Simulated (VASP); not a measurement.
# CdSnTe2 (R-3m) in VASP: a series of runs, part 2 of 3

VASP 6.6.1. Earlier steps stand in the parts before.

### 3 Single point, PBEsol

Contents of INCAR:

```
PREC = Accurate
ENCUT = 520
EDIFF = 1E-7
ISMEAR = 0
SIGMA = 0.15
LREAL = False
LASPH = True
NELM = 60
ALGO = Normal
ISIF = 2
LWAVE = False
LCHARG = False
GGA = PS
NBANDS = 27
```

Contents of KPOINTS:

```
Automatic mesh
0
Gamma
  12 12 12
```

Contents of POSCAR:

```
CdSnTe2
1.0
    2.1823838434      1.2599998994      7.0134639786
   -2.1823838434      1.2599998994      7.0134639786
    0.0000000000     -2.5199997989      7.0134639786
Cd Sn Te
1 1 2
Direct
    0.0000000000      0.0000000000      0.0000000000
    0.5000000000      0.5000000000      0.5000000000
    0.7420952549      0.7420952549      0.7420952549
    0.2579047451      0.2579047451      0.2579047451
```

Potentials or basis: VASP PAW PBE potentials, release 64 (Cd, Sn_d, Te).

On the command line:

```
> cat potpaw_PBE.64/Cd/POTCAR potpaw_PBE.64/Sn_d/POTCAR potpaw_PBE.64/Te/POTCAR > POTCAR
> mpirun -np 1 vasp_std > vasp.out
```

OUTCAR:

```text
PREC = Accurate
   ENCUT = 520
   EDIFF = 1E-7
   ISMEAR = 0
   LREAL = False
   LASPH = True
   NELM = 60
   ISIF = 2
   GGA = PS

 ion  position               nearest neighbor table
   1  0.000  0.000  0.000-   3 2.98   4 2.98   3 2.98   3 2.98   4 2.98   4 2.98
   2  0.500  0.500  0.500-   4 3.17   3 3.17   4 3.17   4 3.17   3 3.17   3 3.17
   3  0.742  0.742  0.742-   1 2.98   1 2.98   1 2.98   2 3.17   2 3.17   2 3.17
   4  0.258  0.258  0.258-   1 2.98   1 2.98   1 2.98   2 3.17   2 3.17   2 3.17

  LATTYP: Found a trigonal (rhomboedric) cell.
 ALAT       =     7.4524543585
 COS(alpha) =     0.8284883514

  Lattice vectors:

 A1 = (   2.1823838434,   1.2599998994,   7.0134639786)
 A2 = (  -2.1823838434,   1.2599998994,   7.0134639786)
 A3 = (   0.0000000000,  -2.5199997989,   7.0134639786)

Analysis of symmetry for initial positions (statically):
=====================================================================
 Subroutine PRICEL returns:
 Original cell was already a primitive cell.

 Routine SETGRP: Setting up the symmetry group for a
[... 171 lines left out ...]

 E-fermi :   5.8153     XC(G=0):  -9.9078

 val. band max:        5.7979666882   @ k =  -0.3333   0.0833   0.0833
 cond. band min:       5.8238565216   @ k =  -0.4167   0.1667   0.1667
 fundamental gap:      0.0258898334
 Fermi energy:         5.8152899576

 k-point     1 :       0.0000    0.0000    0.0000
  band No.  band energies     occupation
      1     -15.7616      2.00000
      2     -15.7616      2.00000
      3     -15.7510      2.00000
      4     -15.7502      2.00000
      5     -15.7502      2.00000
      6      -6.7188      2.00000
[... 709 lines left out ...]
     26      12.4623      0.00000
     27      13.0740      0.00000

 [... further k-points ...]

------------------------ aborting loop because EDIFF is reached ----------------------------------------

  FORCE on cell =-STRESS in cart. coord.  units (eV):
  Direction    XX          YY          ZZ          XY          YZ          ZX
  --------------------------------------------------------------------------------------
  -------------------------------------------------------------------------------------
  Total        0.2015196      0.2015196      0.1674078      0.0000000     -0.0000000      0.0000000
  in kB        2.7902460      2.7902460      2.3179330      0.0000000     -0.0000000      0.0000000
  external PRESSURE =       2.6328083 kB  Pullay stress =       0.0000000 kB

 VOLUME and BASIS-vectors are now :
 -----------------------------------------------------------------------------
  energy-cutoff  :      520.00
  volume of cell :      115.71
      direct lattice vectors                 reciprocal lattice vectors
     2.182383843  1.259999899  7.013463979     0.229107268  0.132275143  0.047527632
    -2.182383843  1.259999899  7.013463979    -0.229107268  0.132275143  0.047527632
     0.000000000 -2.519999799  7.013463979     0.000000000 -0.264550286  0.047527632

 POSITION                                       TOTAL-FORCE (eV/Angst)
 -----------------------------------------------------------------------------------
      0.00000      0.00000      0.00000         0.000000     -0.000000      0.000000
      0.00000     -0.00000     10.52020         0.000000     -0.000000      0.000000
      0.00000     -0.00000     15.61398         0.000000     -0.000000      0.448908
      0.00000     -0.00000      5.42642         0.000000      0.000000     -0.448908
 -----------------------------------------------------------------------------------
    total drift:                               -0.000000     -0.000000      0.000000

  FREE ENERGIE OF THE ION-ELECTRON SYSTEM (eV)
  ---------------------------------------------------
  free  energy   TOTEN  =       -13.5592715943 eV

  energy  without entropy=      -13.5463340909  energy(sigma->0) =      -13.55280284
```

stdout:

```text
POSCAR found type information on POSCAR CdSnTe
 POSCAR found :  3 types and       4 ions
 scaLAPACK will be used
 -----------------------------------------------------------------------------
|                                                                             |
|                                                                             |
|     You enforced a specific xc type in the INCAR file but a different       |
|     I HOPE YOU KNOW WHAT YOU ARE DOING!                                     |
|                                                                             |
 -----------------------------------------------------------------------------

 LDA part: xc-table for (Slater+PW92), standard interpolation
 POSCAR, INCAR and KPOINTS ok, starting setup
 FFT: planning ... GRIDC
 FFT: planning ... GRID_SOFT
 FFT: planning ... GRID
 WAVECAR not read
 entering main loop
```

Wall time 11 min (1 thread of AMD EPYC 9R45 (Zen 5), shared host); peak memory 0.84 GiB.

Results:

- Free energy: -13.5593 eV
- Pressure: 0.3 GPa
- Largest force: 0.449 eV/Å
- Band gap on the k mesh: zero (bands 19 and 20 overlap by 0.83 eV)

Forces in eV/Å, atoms in the order of the input:
```
Cd   0.000  0.000  0.000
Sn   0.000  0.000  0.000
Te   0.000  0.000  0.449
Te   0.000  0.000 -0.449
```

Caveat: the PAW data sets were made with another functional, which shifts forces and pressure a little; spin-orbit coupling is left out, which moves the levels of the heavy elements.

### 4 Single point, PBEsol

Contents of INCAR:

```
SYSTEM = CdSnTe2
PREC = Accurate
ENCUT = 520
EDIFF = 1E-6
ISMEAR = 0
SIGMA = 0.15
LREAL = .False.
LASPH = .True.
NELM = 100
ALGO = Normal
ISIF = 2
LWAVE = .False.
LCHARG = .False.
GGA = PS
NBANDS = 27
```

Contents of KPOINTS:

```
regular mesh
0
Gamma
  12 12 12
  0 0 0
```

Contents of POSCAR:

```
CdSnTe2
1.0
    2.2318230500      1.2885436387      6.7061819007
   -2.2318230500      1.2885436387      6.7061819007
    0.0000000000     -2.5770872774      6.7061819006
Cd Sn Te
1 1 2
Direct
    0.0000000000      0.0000000000      0.0000000000
    0.5000000000      0.5000000000      0.5000000000
    0.7492243997      0.7492243997      0.7492243997
    0.2507756003      0.2507756003      0.2507756003
```

Potentials or basis: VASP PAW PBE potentials, release 64 (Cd, Sn_d, Te).

On the command line:

```
> cat potpaw_PBE.64/Cd/POTCAR potpaw_PBE.64/Sn_d/POTCAR potpaw_PBE.64/Te/POTCAR > POTCAR
> mpirun -np 1 vasp_std > vasp.out
```

OUTCAR:

```text
SYSTEM = CdSnTe2
   PREC = Accurate
   ENCUT = 520
   EDIFF = 1E-6
   ISMEAR = 0
   LREAL = .False.
   LASPH = .True.
   NELM = 100
   ISIF = 2
   GGA = PS

 ion  position               nearest neighbor table
   1  0.000  0.000  0.000-   3 3.07   4 3.07   3 3.07   3 3.07   4 3.07   4 3.07
   2  0.500  0.500  0.500-   4 3.08   3 3.08   4 3.08   4 3.08   3 3.08   3 3.08
   3  0.749  0.749  0.749-   1 3.07   1 3.07   1 3.07   2 3.08   2 3.08   2 3.08
   4  0.251  0.251  0.251-   1 3.07   1 3.07   1 3.07   2 3.08   2 3.08   2 3.08

  LATTYP: Found a trigonal (rhomboedric) cell.
 ALAT       =     7.1843061266
 COS(alpha) =     0.8069899809

  Lattice vectors:

 A1 = (   2.2318230500,   1.2885436387,   6.7061819007)
 A2 = (  -2.2318230500,   1.2885436387,   6.7061819007)
 A3 = (   0.0000000000,  -2.5770872774,   6.7061819006)

Analysis of symmetry for initial positions (statically):
=====================================================================
 Subroutine PRICEL returns:
 Original cell was already a primitive cell.

 Routine SETGRP: Setting up the symmetry group for a
 trigonal (rhombohedral) supercell.

 Subroutine GETGRP returns: Found 12 space group operations
 (whereof 12 operations were pure point group operations)
 out of a pool of 12 trial point group operations.

The static configuration has the point symmetry D_3d.

Analysis of symmetry for dynamics (positions and initial velocities):
=====================================================================
 Subroutine PRICEL returns:
 Original cell was already a primitive cell.

 Routine SETGRP: Setting up the symmetry group for a
 trigonal (rhombohedral) supercell.

 Subroutine GETGRP returns: Found 12 space group operations
 (whereof 12 operations were pure point group operations)
 out of a pool of 12 trial point group operations.

The dynamic configuration has the point symmetry D_3d.

 Subroutine INISYM returns: Found 12 space group operations
 (whereof 12 operations are pure point group operations),
 and found     1 'primitive' translations

[... 119 lines left out ...]
  volume/ion in A,a.u.               =      28.93       195.22
  Fermi-wavevector in a.u.,A,eV,Ry     =   1.129469  2.134386 17.356947  1.275700
  Thomas-Fermi vector in A             =   2.266162
   LORBIT       =      0    0 simple, 1 ext, 2 COOP (PROOUT), +10 PAW based schemes
   GGA     = PS    functional components
   LHFCALC =     F    Hartree Fock is set to
   AEXX    =    0.0000 exact exchange contribution
   IVDW    =     0    specifies the selected vdW correction
   LEPSILON=     F    determine dielectric tensor
   LRPA    =     F    only Hartree local field effects (RPA)
 non-spin polarized calculation
 Gauss-broadening in eV      SIGMA  =   0.15
  energy-cutoff  :      520.00
  volume of cell :      115.71
 maximum number of plane-waves:      3145
 NGX is ok and might be reduce to    54
   NGX = 27   NGY = 27   NGZ = 27

 number of electron      38.0000003 magnetization

 Free energy of the ion-electron system (eV)
  ---------------------------------------------------
  ext. energy  EPLUGINS =         0.00000000
  ---------------------------------------------------
  free energy    TOTEN  =       -13.54288081 eV

  energy without entropy =      -13.52893312  energy(sigma->0) =      -13.53590697

 E-fermi :   5.7839     XC(G=0):  -9.9107

 val. band max:        5.7761982248   @ k =  -0.0833   0.3333   0.0833
 cond. band min:       5.7969716655   @ k =  -0.1667   0.1667   0.0000
 fundamental gap:      0.0207734407
 Fermi energy:         5.7839399726

 k-point     1 :       0.0000    0.0000    0.0000
  band No.  band energies     occupation
      1     -15.7332      2.00000
      2     -15.7332      2.00000
      3     -15.7226      2.00000
      4     -15.7128      2.00000
      5     -15.7128      2.00000
      6      -6.7911      2.00000
[... 709 lines left out ...]
     26      11.9354      0.00000
     27      13.0305      0.00000

 [... further k-points ...]

------------------------ aborting loop because EDIFF is reached ----------------------------------------

  FORCE on cell =-STRESS in cart. coord.  units (eV):
  Direction    XX          YY          ZZ          XY          YZ          ZX
  --------------------------------------------------------------------------------------
  -------------------------------------------------------------------------------------
  Total       -0.3568074     -0.3568074      0.6937079      0.0000000     -0.0000000     -0.0000000
  in kB       -4.9403648     -4.9403648      9.6050976      0.0000000     -0.0000000     -0.0000000
  external PRESSURE =      -0.0918774 kB  Pullay stress =       0.0000000 kB

 VOLUME and BASIS-vectors are now :
 -----------------------------------------------------------------------------
  energy-cutoff  :      520.00
  volume of cell :      115.71
      direct lattice vectors                 reciprocal lattice vectors
     2.231823050  1.288543639  6.706181901     0.224032098  0.129344992  0.049705382
    -2.231823050  1.288543639  6.706181901    -0.224032098  0.129344992  0.049705382
     0.000000000 -2.577087277  6.706181901     0.000000000 -0.258689984  0.049705382

 POSITION                                       TOTAL-FORCE (eV/Angst)
 -----------------------------------------------------------------------------------
      0.00000      0.00000      0.00000        -0.000000      0.000000      0.000000
      0.00000      0.00000     10.05927         0.000000     -0.000000      0.000000
      0.00000      0.00000     15.07331        -0.000000     -0.000000     -0.363158
      0.00000      0.00000      5.04524        -0.000000      0.000000      0.363158
 -----------------------------------------------------------------------------------
    total drift:                                0.000000     -0.000000      0.000000

  FREE ENERGIE OF THE ION-ELECTRON SYSTEM (eV)
  ---------------------------------------------------
  free  energy   TOTEN  =       -13.5428808092 eV

  energy  without entropy=      -13.5289331211  energy(sigma->0) =      -13.53590697
```

stdout:

```text
POSCAR found type information on POSCAR CdSnTe
 POSCAR found :  3 types and       4 ions
 scaLAPACK will be used
 -----------------------------------------------------------------------------
|                                                                             |
|                                                                             |
|     You enforced a specific xc type in the INCAR file but a different       |
|     I HOPE YOU KNOW WHAT YOU ARE DOING!                                     |
|                                                                             |
 -----------------------------------------------------------------------------

 LDA part: xc-table for (Slater+PW92), standard interpolation
 POSCAR, INCAR and KPOINTS ok, starting setup
 FFT: planning ... GRIDC
 FFT: planning ... GRID_SOFT
 FFT: planning ... GRID
 WAVECAR not read
 entering main loop
```

Run time: 9.2 min. Hardware: 1 thread of Intel Xeon 6975P-C (Granite Rapids), shared host; peak memory 0.85 GiB.

Results:

* Free energy: -13.5429 eV
* Pressure: 0.0 GPa
* Largest force: 0.363 eV/Å
* Band gap on the k mesh: zero (bands 19 and 20 overlap by 0.64 eV)

Forces on the atoms (eV/Å):
```
Cd   0.000  0.000  0.000
Sn   0.000  0.000  0.000
Te   0.000  0.000 -0.363
Te   0.000  0.000  0.363
```

Stress tensor (GPa, compression positive):
```
-0.49  0.00  0.00
 0.00 -0.49  0.00
 0.00  0.00  0.96
```

Levels at points of the mesh, in eV from the Fermi level:
```tsv
k point	band 16	band 17	band 18	band 19	band 20	band 21	band 22	band 23
(0.00, 0.00, 0.00)	-1.78	-1.36	-1.36	-1.04	0.62	1.32	1.32	2.18
(0.50, 0.00, 0.00)	-3.11	-2.85	-2.37	-1.39	-0.50	3.67	3.92	4.24
(0.50, 0.50, 0.00)	-3.50	-2.87	-1.08	-0.84	1.17	1.81	2.40	2.77
(0.50, 0.50, 0.50)	-1.72	-1.56	-1.56	-0.09	0.58	2.07	2.07	3.33
```

Caveat: semilocal functionals underestimate gaps, and a narrow one can read as zero; the PAW data sets were made with another functional, which shifts forces and pressure a little; spin-orbit coupling is left out, which moves the levels of the heavy elements.

(Continued in part 3 of 3.)

The gap in the log of VASP goes by the Fermi energy; the results here count the filled bands.